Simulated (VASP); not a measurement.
Set up this calculation in VASP 6.6.1, as the native input.

```yaml
Task: single point
Functional: r2SCAN
Potentials_or_basis: VASP PAW PBE potentials, release 64 (Ta_pv, O)
Cutoff: 520 eV
k_mesh: 8 × 8 × 8
Occupations: gaussian, width 0.05 eV
Spin: no spin polarisation
Dipole_correction: no
Further_INCAR_settings: ALGO = Normal; EDIFF = 1e-07; NBANDS = 35
```

The system is Ta2O5.

```xyz
7
Lattice="-2.6236 2.6236 4.7757 2.6236 -2.6236 4.7757 2.6236 2.6236 -4.7757" Properties=species:S:1:pos:R:3 pbc="T T T"
Ta   -0.0023   -0.0066    1.8840
Ta   -0.0023   -0.0066    7.6674
O    -0.0013   -0.0037    0.0000
O    -1.4115    1.3108    2.3977
O     1.2121   -1.3128    2.3780
O     1.4383    1.3897   -2.4083
O     1.4383    1.3897    2.4083
```

This cell differs from its parent crystal: atoms displaced along a vibrational mode.

One way to write it, as run:

POSCAR

```
Ta2O5
1.0
   -2.6235558931      2.6235558931      4.7757106043
    2.6235558931     -2.6235558931      4.7757106043
    2.6235558931      2.6235558931     -4.7757106043
Ta O
2 5
Direct
    0.1959815745      0.1968056170     -0.0017072707
    0.8014871123      0.8023111548     -0.0017072707
   -0.0007019269     -0.0002449170     -0.0009468439
    0.5008449558     -0.0179627291     -0.0191836381
   -0.0012209089      0.4799714062     -0.0191836381
    0.0127133985      0.0219726994      0.5389662051
    0.5169935057      0.5262528066      0.5389662051
```

INCAR.step1

```
PREC = Accurate
ENCUT = 520
ISMEAR = 0
SIGMA = 0.05
LREAL = False
LASPH = True
NELM = 80
NBANDS = 35
GGA = PE
ALGO = Normal
EDIFF = 1E-4
LWAVE = True
LCHARG = False
```

INCAR.step2

```
PREC = Accurate
ENCUT = 520
EDIFF = 1E-7
ISMEAR = 0
SIGMA = 0.05
LREAL = False
LASPH = True
NELM = 80
ALGO = Normal
ISIF = 2
LWAVE = False
LCHARG = False
METAGGA = R2SCAN
LMIXTAU = True
NBANDS = 35
ISTART = 1
```

KPOINTS

```
regular mesh
0
Gamma
  8 8 8
```

Potentials or basis: VASP PAW PBE potentials, release 64 (Ta_pv, O).

Launch:

```bash
$ cat potpaw_PBE.64/Ta_pv/POTCAR potpaw_PBE.64/O/POTCAR > POTCAR
$ cp INCAR.step1 INCAR
$ mpirun -np 1 vasp_std > vasp.out
$ cp INCAR.step2 INCAR
$ mpirun -np 1 vasp_std > vasp.out
```

Results of the run:

```json
{"Pressure": "6.0 GPa", "Largest force": "4.393 eV/Å", "Band gap on the k mesh": "2.50 eV (least direct gap 2.51 eV)"}
```

Caveat: the cell differs from its parent crystal (atoms displaced along a vibrational mode); the cell stands under pressure; the PAW data sets were made with another functional, which shifts forces and pressure a little; spin-orbit coupling is left out, which moves the levels of the heavy elements.

Run time: 57 min on 1 thread of Intel(R) Xeon(R) Platinum 8259CL CPU @ 2.50GHz (Skylake/Cascade Lake), with other jobs on the host, peak memory 0.72 GiB.
